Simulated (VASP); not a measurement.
Wanted: the native input for a VASP 6.6.1 run.

| Item | Value |
| --- | --- |
| Task | single point |
| Functional | PBEsol |
| Potentials or basis | VASP PAW PBE potentials, release 64 (Ti_sv, Cu, Sb) |
| Cutoff | 520 eV |
| k mesh | 10 × 10 × 6 |
| Occupations | gaussian, width 0.1 eV |
| Spin | no spin polarisation |
| Dipole correction | no |
| Further INCAR settings | ALGO = Normal; EDIFF = 1e-06; NBANDS = 34 |

The structure of Ti2CuSb3 lies in POSCAR:

```
Ti2CuSb3
1.0
    3.6737469547      0.0000000000      0.0000000000
    0.0000000000      3.6737469547      0.0000000000
    0.0000000000      0.0000000000      8.2934587546
Ti Cu Sb
2 1 3
Direct
    0.0000000000      0.5000000000      0.7385411377
    0.5000000000      0.0000000000      0.2614588623
    0.0000000000      0.0000000000      0.0000000000
    0.0000000000      0.5000000000      0.3789219870
    0.5000000000      0.0000000000      0.6210780130
    0.5000000000      0.5000000000      0.0000000000
```

This cell differs from its parent crystal: biaxial strain in the a-b plane: -2.0 %, then relaxed in part.

One way to write it, as run:

INCAR

```
SYSTEM = Ti2CuSb3
PREC = Accurate ; ENCUT = 520
EDIFF = 1E-6 ; ISMEAR = 0
SIGMA = 0.1 ; LREAL = .False.
LASPH = .True. ; NELM = 80
ALGO = Normal ; ISIF = 2
LWAVE = .False. ; LCHARG = .False.
GGA = PS ; NBANDS = 34
```

KPOINTS

```
Automatic mesh
0
Gamma
  10 10 6
  0 0 0
```

Potentials or basis: VASP PAW PBE potentials, release 64 (Ti_sv, Cu, Sb).

Command:

```console
$ cat potpaw_PBE.64/Ti_sv/POTCAR potpaw_PBE.64/Cu/POTCAR potpaw_PBE.64/Sb/POTCAR > POTCAR
$ mpirun -np 1 vasp_std > vasp.out
```

Results of the run:

* Pressure: 3.2 GPa
* Largest force: 0.007 eV/Å
* Band gap on the k mesh: zero (bands 25 and 26 overlap by 2.33 eV)

Caveat: the cell differs from its parent crystal (biaxial strain in the a-b plane: -2.0 %, then relaxed in part); the cell stands under pressure; the PAW data sets were made with another functional, which shifts forces and pressure a little; spin-orbit coupling is left out, which moves the levels of the heavy elements.

Run time: 2.9 min on 1 thread of Intel(R) Xeon(R) 6975P-C (Granite Rapids), with other jobs on the host, peak memory 0.44 GiB.
